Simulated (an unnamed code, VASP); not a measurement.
**HfS2: VASP beside the unnamed code**

Aim: how closely do two programs agree when they are given the same cell, functional and k mesh?

Main program and level: unnamed code; plane waves, with VASP 6.6.1 beside it; band structure at PBE0.

### Step 1. The structure

Symmetry: P-3m1, No. 164, trigonal system. The conventional cell has a = 3.635 Å, b = 3.635 Å, c = 5.837 Å, α = 90.00°, β = 90.00°, γ = 120.00°. Nearest to Hf lie 6 S at 2.51 Å. Nearest to S lie 3 Hf at 2.51 Å. Farther neighbours and most contacts between anions are not listed.

### Step 2. The unnamed code: band structure, PBE0

The unnamed code runs on its default PAW (the set named soft_2) files.

Levels along a path test the potential and the projectors away from the mesh points.

input.yaml

```yaml
crystal:
  lattice:
    - [3.6349998516, 0.0, 0.0]
    - [-1.8174999258, 3.1480022142, 0.0]
    - [0.0, 0.0, 5.837]
  atoms:
    - { symbol: Hf, position: [0.0, 0.0, 0.0] }
    - { symbol: S, position: [0.3333333333, 0.6666666667, 0.23604795] }
    - { symbol: S, position: [0.6666666667, 0.3333333333, 0.76395205] }
hamiltonian:
  xc: pbe0
  pseudopotentials: { kind: paw }
kpoints:
  mp_grid: { grid: [5, 5, 3] }
  band_path:
    path:
      - [0.0, 0.0, 0.0]
      - [0.11111, 0.0, 0.0]
      - [0.44444, 0.0, 0.0]
      - [0.38889, 0.22222, 0.0]
      - [0.18519, 0.18519, 0.0]
      - [0.0, 0.0, 0.11111]
      - [0.0, 0.0, 0.5]
      - [0.44444, 0.0, 0.5]
      - [0.5, 0.0, 0.5]
      - [0.38889, 0.22222, 0.5]
      - [0.18519, 0.18519, 0.5]
      - [0.5, 0.0, 0.38889]
      - [0.33333, 0.33333, 0.0]
      - [0.33333, 0.33333, 0.5]
    npoints: 1
scf:
  occupations: { method: gaussian, width: 0.03 }
  n_extra_bands: 7
output:
  forces: true
  stress: true
  eigenvalues: true
  write_density: true
  write_potential: true
  elf: true
  volumetric_format: npy
```

On the command line:

```
$ dft run input.yaml --threads 4 --pin off --max-ram 9216MiB --backend cpu --events-out ev --progress --plain --runs-dir out
```

Numbers of over 12 decimals in the logs are rounded to 6 here.

The program printed:

```text
Warning: output.stress: scf.convergence.dr2_threshold = 1e-7 eV (the SCF's general default) is looser than the 3e-10 eV advised for a printed stress (1e-10 eV for each atom of the cell: 3). What an SCF threshold leaves in a stress goes as its square root, and in the free energy as the threshold itself, and one threshold admits the most on a small cell: [figures from the program's tests cut] Set scf.convergence.dr2_threshold to 3e-10 eV or tighter. The threshold is an SCF's pass mark: one that does not reach it within its budget of iterations ends unconverged, or closes short of it on a stop that the run arms, and scf.convergence.dr2_threshold's page says what that costs each kind of run
Warning: output.stress: scf.exx.energy_threshold = 1e-6 eV is looser than the 3e-8 eV advised for a stress under a hybrid functional (1e-8 eV for each atom of the cell: 3). Every SCF of the exchange loop can meet its threshold on dr2 while the loop round them stops early: no threshold on dr2 bounds what that leaves in the stress. Set scf.exx.energy_threshold to 3e-8 eV or tighter. The threshold is the loop's pass mark: a loop that does not reach it within its budget of cycles ends unconverged, and scf.exx.energy_threshold's page has the law
scf.n_extra_bands = 7 over 19 filled bands (N_el = 38.0): the run solves 26 bands
Engine: dft, aarch64-unknown-linux-gnu
Pseudopotentials: kind: paw
Pseudopotential: Hf, paw, valence charge 26, recommended cutoff 420 eV (normal), Hf.paw
Pseudopotential: S, paw, valence charge 6, recommended cutoff 420 eV (normal), S.paw
Functional definition: PBE0
  parameter a = 0.25
  parameter kappa = 0.804
  parameter beta = 0.066725
  exchange = (1 - a)*pbe_x(kappa = kappa, mu = beta*pi^2/3) + a*exact_x
  correlation = pbe_c(beta = beta)
Crystal: 3 atoms, lattice volume = 66.793 Å³
Basis set: ecut = 420 eV, 1315 PW (Γ), exchange–correlation on 50×50×80 points (8 copies of the dense FFT grid, shifted against one another)
Bands: 26, of which v1, the nominal top of the filled ones, is band 19 counted from 1 (18 counted from 0)
Symmetry: 12 space group operations
Space group: P-3m1 (ITA 164), of the structure as read, at distance tolerance 4.1e-5 Å
k-points: 12 of 75
Non-local potential: Hf, projectors of the file, l = 0: 3, l = 1: 2, l = 2: 2, l = 3: 3
Non-local potential: S, projectors of the file, l = 0: 2, l = 1: 2, l = 2: 2
PAW form: soft (Blöchl's): semilocal exchange-correlation on the pseudo side does not see the compensation charge
PAW frozen core: Hf, regenerated for the run's functional, and the local potential with it (the file was generated under x = pbe(κ = 0.804, μ = 0.219515), c = pbe(β = 0.066725))
PAW frozen core: S, regenerated for the run's functional, and the local potential with it (the file was generated under x = pbe(κ = 0.804, μ = 0.219515), c = pbe(β = 0.066725))
PAW one-centre angular grid: Hf, 590 points (default); XC on 64 Gauss nodes
PAW one-centre angular grid: S, 110 points (default); XC on 64 Gauss nodes
Initial density: superposition of atomic densities (neutral atoms: chi_scale 0, normalization atom), corrected by the library's trained network
Initial wavefunctions: pseudopotential atomic-orbital guess
Functional: x = pbe(κ = 0.804, μ = 0.219515), c = pbe(β = 0.066725), warm-up for x = 0.75 pbe(κ = 0.804, μ = 0.219515) + 0.25 exact, c = pbe(β = 0.066725)
SCF iter   1: F=—  HF=-17530.080207 eV  |F-HF|=—  |Δ(HF+E_count)|=         —  Δρ=1.64e-3  dr2=1.21e-3  ethr=1.77e-3  ⟨swp⟩=9.4  Hψ=1364  notcnv=0
preconditioner: auto → none  [insulator: Δε(μ)=1.258 eV  Ē_g=13.360 eV  σ=0.030 eV  W_gap=1.00  n_scr=22 (ndim 8)  ℏωp=24.9 eV  f_vac=0.089  D(μ)=0.00/eV (n_scr^D=0)]
SCF iter   2: F=—  HF=-17530.080031 eV  |F-HF|=—  |Δ(HF+E_count)|=   1.77e-4  Δρ=8.37e-4  dr2=7.98e-4  ethr=3.18e-6  ⟨swp⟩=4.7  Hψ=1116  notcnv=0  defer=4
SCF iter   3: F=—  HF=-17530.079972 eV  |F-HF|=—  |Δ(HF+E_count)|=   5.81e-5  Δρ=5.69e-4  dr2=1.70e-4  ethr=2.10e-6  ⟨swp⟩=3.1  Hψ=657  notcnv=0  defer=1
SCF iter   4: F=-17530.080143 eV  HF=-17530.080117 eV  |F-HF|=2.60e-5  |Δ(HF+E_count)|=   1.44e-4  Δρ=2.27e-4  dr2=1.88e-5  ethr=4.47e-7  ⟨swp⟩=3.1  Hψ=605  notcnv=0  defer=1
SCF 1 stopped early in 4 iterations: F = -17530.080143 eV  dr2 = 1.88e-5
  greatest PAW one-centre occupation: 0.999 electrons in one spin orbital (limit 2), on the Hf atom at site 0 (counted from 0), in its partial waves of l = 0
Initial density: handed on by an earlier stage of this run
Initial wavefunctions: those handed on with the density
Functional: x = 0.75 pbe(κ = 0.804, μ = 0.219515) + 0.25 exact, c = pbe(β = 0.066725)
Frozen-core exchange: fock
SCF iter   1: F=—  HF=-17529.916601 eV  |F-HF|=—  |Δ(HF+E_count)|=         —  Δρ=6.28e-3  dr2=5.18e-2  ethr=4.95e-7  ⟨swp⟩=10.1  Hψ=1713  notcnv=0
preconditioner: auto → none  [insulator: Δε(μ)=2.900 eV  Ē_g=17.222 eV  σ=0.030 eV  W_gap=1.00  n_scr=22 (ndim 8)  ℏωp=24.9 eV  f_vac=0.090  D(μ)=0.00/eV (n_scr^D=0)]
SCF iter   2: F=—  HF=-17529.863413 eV  |F-HF|=—  |Δ(HF+E_count)|=   5.32e-2  Δρ=3.77e-3  dr2=1.64e-2  ethr=4.95e-7  ⟨swp⟩=5.0  Hψ=1292  notcnv=0
SCF iter   3: F=—  HF=-17529.859976 eV  |F-HF|=—  |Δ(HF+E_count)|=   3.44e-3  Δρ=1.57e-3  dr2=5.20e-3  ethr=4.95e-7  ⟨swp⟩=4.6  Hψ=1068  notcnv=0
SCF iter   4: F=—  HF=-17529.879582 eV  |F-HF|=—  |Δ(HF+E_count)|=   1.96e-2  Δρ=1.33e-3  dr2=1.74e-3  ethr=4.95e-7  ⟨swp⟩=4.5  Hψ=1037  notcnv=0
SCF iter   5: F=—  HF=-17529.878600 eV  |F-HF|=—  |Δ(HF+E_count)|=   9.82e-4  Δρ=5.59e-4  dr2=2.04e-4  ethr=4.95e-7  ⟨swp⟩=3.0  Hψ=761  notcnv=0
SCF iter   6: F=—  HF=-17529.878803 eV  |F-HF|=—  |Δ(HF+E_count)|=   2.03e-4  Δρ=3.29e-4  dr2=8.36e-5  ethr=3.51e-7  ⟨swp⟩=3.8  Hψ=792  notcnv=0
SCF iter   7: F=-17529.878760 eV  HF=-17529.878763 eV  |F-HF|=3.60e-6  |Δ(HF+E_count)|=   3.95e-5  Δρ=1.02e-4  dr2=8.44e-6  ethr=1.55e-7  ⟨swp⟩=3.0  Hψ=686  notcnv=0
SCF 2 stopped early in 7 iterations: F = -17529.878760 eV  dr2 = 8.44e-6
  Residual-converged pass: ⟨swp⟩=4.0  Hψ=837  notcnv=0  max |occ|·‖R‖ = 6.5e-6 eV (tolerance 6.7e-6 eV)  dr2=8.46e-6  dr2_onsite=3.50e-7  max |Δocc| = 0.0e0
  greatest PAW one-centre occupation: 1.002 electrons in one spin orbital (limit 2), on the Hf atom at site 0 (counted from 0), in its partial waves of l = 0
hybrid outer 1: dexx = +2.255e-2 eV, tail = 1.26e-3 eV
Frozen-core exchange: fock
SCF iter   1: F=—  HF=-17529.878616 eV  |F-HF|=—  |Δ(HF+E_count)|=         —  Δρ=1.05e-4  dr2=1.02e-5  ethr=1.66e-5  ⟨swp⟩=2.8  Hψ=636  notcnv=0
preconditioner: auto → none  [insulator: Δε(μ)=2.819 eV  Ē_g=16.971 eV  σ=0.030 eV  W_gap=1.00  n_scr=22 (ndim 8)  ℏωp=24.9 eV  f_vac=0.091  D(μ)=0.00/eV (n_scr^D=0)]
iter 2 solved again at ethr=1.06e-9 eV; its pass at ethr=2.43e-8 eV (dr2=4.03e-7 eV) is discarded
SCF iter   2: F=—  HF=-17529.878617 eV  |F-HF|=—  |Δ(HF+E_count)|=   8.18e-7  Δρ=4.13e-5  dr2=9.28e-7  ethr=1.06e-9  ⟨swp⟩=2.7  Hψ=1396  notcnv=0  defer=8
SCF iter   3: F=—  HF=-17529.878620 eV  |F-HF|=—  |Δ(HF+E_count)|=   2.90e-6  Δρ=2.08e-5  dr2=6.18e-7  ethr=1.06e-9  ⟨swp⟩=4.2  Hψ=896  notcnv=0
SCF iter   4: F=—  HF=-17529.878620 eV  |F-HF|=—  |Δ(HF+E_count)|=   2.59e-7  Δρ=4.02e-6  dr2=2.06e-8  ethr=1.06e-9  ⟨swp⟩=3.0  Hψ=692  notcnv=0
SCF iter   5: F=—  HF=-17529.878620 eV  |F-HF|=—  |Δ(HF+E_count)|=   5.96e-8  Δρ=2.60e-6  dr2=7.29e-9  ethr=2.24e-11  ⟨swp⟩=4.5  Hψ=1013  notcnv=0  defer=2
SCF iter   6: F=-17529.878620 eV  HF=-17529.878620 eV  |F-HF|=7.28e-12  |Δ(HF+E_count)|=   3.19e-9  Δρ=1.91e-7  dr2=3.36e-10  ethr=1.32e-11  ⟨swp⟩=3.0  Hψ=711  notcnv=0
SCF 3 converged in 6 iterations: F = -17529.878620 eV  dr2 = 3.36e-10
  Residual-converged pass: ⟨swp⟩=3.0  Hψ=604  notcnv=0  max |occ|·‖R‖ = 5.4e-7 eV (tolerance 5.4e-7 eV)  dr2=3.35e-10  dr2_onsite=1.05e-11  max |Δocc| = 0.0e0
hybrid outer 2: dexx = +3.541e-6 eV, tail = 1.71e-7 eV, Δε = 7.92e-3 eV (about 3.59e-4 eV left of the loop's levels), ΔF = 1.97e-2 eV/Å (tail 4.13e-3)
Frozen-core exchange: fock
SCF iter   1: F=—  HF=-17529.878620 eV  |F-HF|=—  |Δ(HF+E_count)|=         —  Δρ=3.39e-6  dr2=2.74e-9  ethr=2.25e-9  ⟨swp⟩=5.4  Hψ=710  notcnv=0
preconditioner: auto → none  [insulator: Δε(μ)=2.820 eV  Ē_g=16.973 eV  σ=0.030 eV  W_gap=1.00  n_scr=22 (ndim 8)  ℏωp=24.9 eV  f_vac=0.091  D(μ)=0.00/eV (n_scr^D=0)]
SCF iter   2: F=-17529.878620 eV  HF=-17529.878620 eV  |F-HF|=2.49e-9  |Δ(HF+E_count)|=   1.52e-9  Δρ=1.29e-6  dr2=1.53e-9  ethr=6.26e-12  ⟨swp⟩=4.0  Hψ=870  notcnv=0
SCF 4 converged in 2 iterations: F = -17529.878620 eV  dr2 = 1.53e-9
  Residual-converged pass: ⟨swp⟩=2.7  Hψ=556  notcnv=0  max |occ|·‖R‖ = 7.7e-7 eV (tolerance 8.1e-7 eV)  dr2=1.53e-9  dr2_onsite=4.27e-9  max |Δocc| = 0.0e0
hybrid outer 3: dexx = +1.923e-9 eV, tail = 1.19e-8 eV, Δε = 1.49e-4 eV (about 8.11e-5 eV left of the loop's levels), ΔF = 8.68e-5 eV/Å (tail 3.96e-4)
NSCF: frozen V_eff on 14 k-points
hybrid SCF converged: 3 outer / 15 inner (+4 warm-up), last move |dexx| = 1.92e-9 eV, tail = 1.19e-8 eV
Stability not checked: this state was not tested for a lower state beside it, because the functional holds exact exchange (a hybrid, or Hartree-Fock), whose exchange loop this test does not read (fock_operator; see scf.lower_state_search)
Free energy (F): -17529.878620 eV
Frozen-core exchange: fock
Harris-Foulkes:  -17529.878620 eV  (|F-HF|=2.49e-9)
Internal energy: -17529.878620 eV  (E = F + TS)
E sigma→0 (E₀):  -17529.878620 eV
Fermi energy:    9.592483 eV
--- Per-component energies (eV) ---
  E_band       = -314.771034
  E_kinetic    = 632.551905
  E_local      = -8246.457841  (includes V_loc(G=0)·N_el)
  E_nonlocal   = -1201.253806
  E_hartree    = 3804.197113
  E_xc         = -379.583675
  E_vxc        = -340.044145  (∫ρ·V_xc dr)
  E_exx        = -153.778339  (= α·E_x^exact, valence–valence)
  E_paw        = -8074.640745  (= ΣΔE_a)
  E_vpaw       = 1539.596913  (= ΣTr[D̂ρ^β])
  E_aug_tail   = 0.000002  (compensation charges beyond the density's cutoff)
  E_ewald      = -3911.850431
  E_core_change = 0.937197  (= ΣΔE_core)
  E_smearing   = -0.000000  (= −TS)
  E_closure    = 0.000000  (closes the sum)
  Σ components = -17529.878620   (vs F -17529.878620, Δ=0.00e0)
--- Forces (eV/Å), atoms counted from 1 ---
  atom   1  Hf    -0.00000000     0.00000000     0.00000000
  atom   2  S     -0.00000000    -0.00000000     0.71185761
  atom   3  S      0.00000000     0.00000000    -0.71185761
  max |Σ_I F_I| component: 7.36e-30 eV/Å
--- Stress (GPa, compression-positive) ---
        4.251377       0.000000      -0.000000
       -0.000000       4.251377       0.000000
       -0.000000       0.000000       6.190643
  P = ⅓ Tr σ = 4.8978 GPa (48.978 kbar)
--- Band table (eV; the first three rows and the last of 12) ---
  k-point 0: bands = [... 15 lower, 4.7102, 8.0260, 8.0260, 8.1826, 11.7256, 11.7256, 12.7433, 15.5885, ... 3 higher]
  k-point 1: bands = [... 15 lower, 4.7371, 6.8243, 7.9331, 7.9331, 11.6905, 11.6905, 12.9422, 15.8763, ... 3 higher]
  k-point 2: bands = [... 15 lower, 4.9705, 5.8156, 7.1684, 8.0411, 11.5991, 12.8322, 13.3355, 15.1421, ... 3 higher]
  k-point 11: bands = [... 15 lower, 4.9374, 5.4761, 5.9940, 6.5808, 12.0033, 13.5937, 13.8277, 15.6188, ... 3 higher]
```

Wall time 39 s (4 threads of Arm Neoverse V2, shared host); peak memory 1 GiB.

In the SCF lines HF is the Harris–Foulkes energy and dr2 the Hartree energy of the density residual, in eV; the loop may stop once dr2 is under the threshold and the program's other checks hold. Hψ counts applications of the Hamiltonian.

(Continued in part 2 of 2.)

[Lines on the potential files, build, host, timing and source positions are cut from VASP's logs without a mark.]

[Logs are printed without paths, hosts, clocks, repeated set-up lines and the standing remarks that a program may print on its own settings, such as how far it seeks lower states.]

[Hosts, paths, dates, database ids (printed as entryN), source tags and the programs' standing remarks are cut or masked in the printed files.]
